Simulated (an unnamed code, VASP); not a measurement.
## One calculation of Pd3F, two programs

```xyz
4
Lattice="2.7876 0.0000 0.0000 0.0000 2.7876 0.0000 0.0000 0.0000 19.3873" Properties=species:S:1:pos:R:3 pbc="T T T"
Pd    1.3938    1.3938    4.0000
Pd    0.0000    0.0000    5.9437
Pd    1.3938    1.3938    7.8873
F     1.8584    1.8584    9.6682
```

Alike in both runs: functional PBE; k mesh 10 × 10 × 1; occupations gaussian, width 0.1 eV; no spin polarisation.

The unnamed code relaxed the structure, and its values are those at the end. VASP's run is a single point on that final structure, the one shown.

|  | VASP | unnamed code |
| --- | --- | --- |
| version | VASP 6.6.1 | unnamed code |
| potentials or method | VASP PAW PBE potentials, release 64 (Pd, F) | scalar-relativistic, plane waves, PAW |
| plane-wave cutoff (eV) | 520 | 420 |
| valence electrons in the cell | 37 | 61 |

```csv
,VASP,unnamed code,unnamed code less VASP
gap on the k mesh at the Fermi level (eV),none,none,-
rms of the force components (eV/Å),0.085,0.083,-0.0026
"work function, face that differs most (eV)",4.84,5.04,+0.204
```

A gap of «none» marks a metal or a gap that the smearing closes. With one functional, cell and mesh, what is left measures potentials, basis and numerics. The two sets of potentials don't hold the same shells in valence. The unnamed code warned: «xc_potential_rough_in_thin_density».

Caveats: an odd number of electrons without spin polarisation forces a metal; a magnetic or distorted state may lie lower.

Cost of the runs:

- unnamed code: 61 s of wall time on 1 thread of an Arm Neoverse V1, started by `dft run input.yaml --threads 1 --pin off --max-ram 3072MiB --backend cpu --events-out ev --progress --plain --runs-dir out`.

Each run was timed once on a host shared with other jobs, which can slow it. The unnamed code's time covers its whole relaxation, of 3 steps. The unnamed code was a development build.
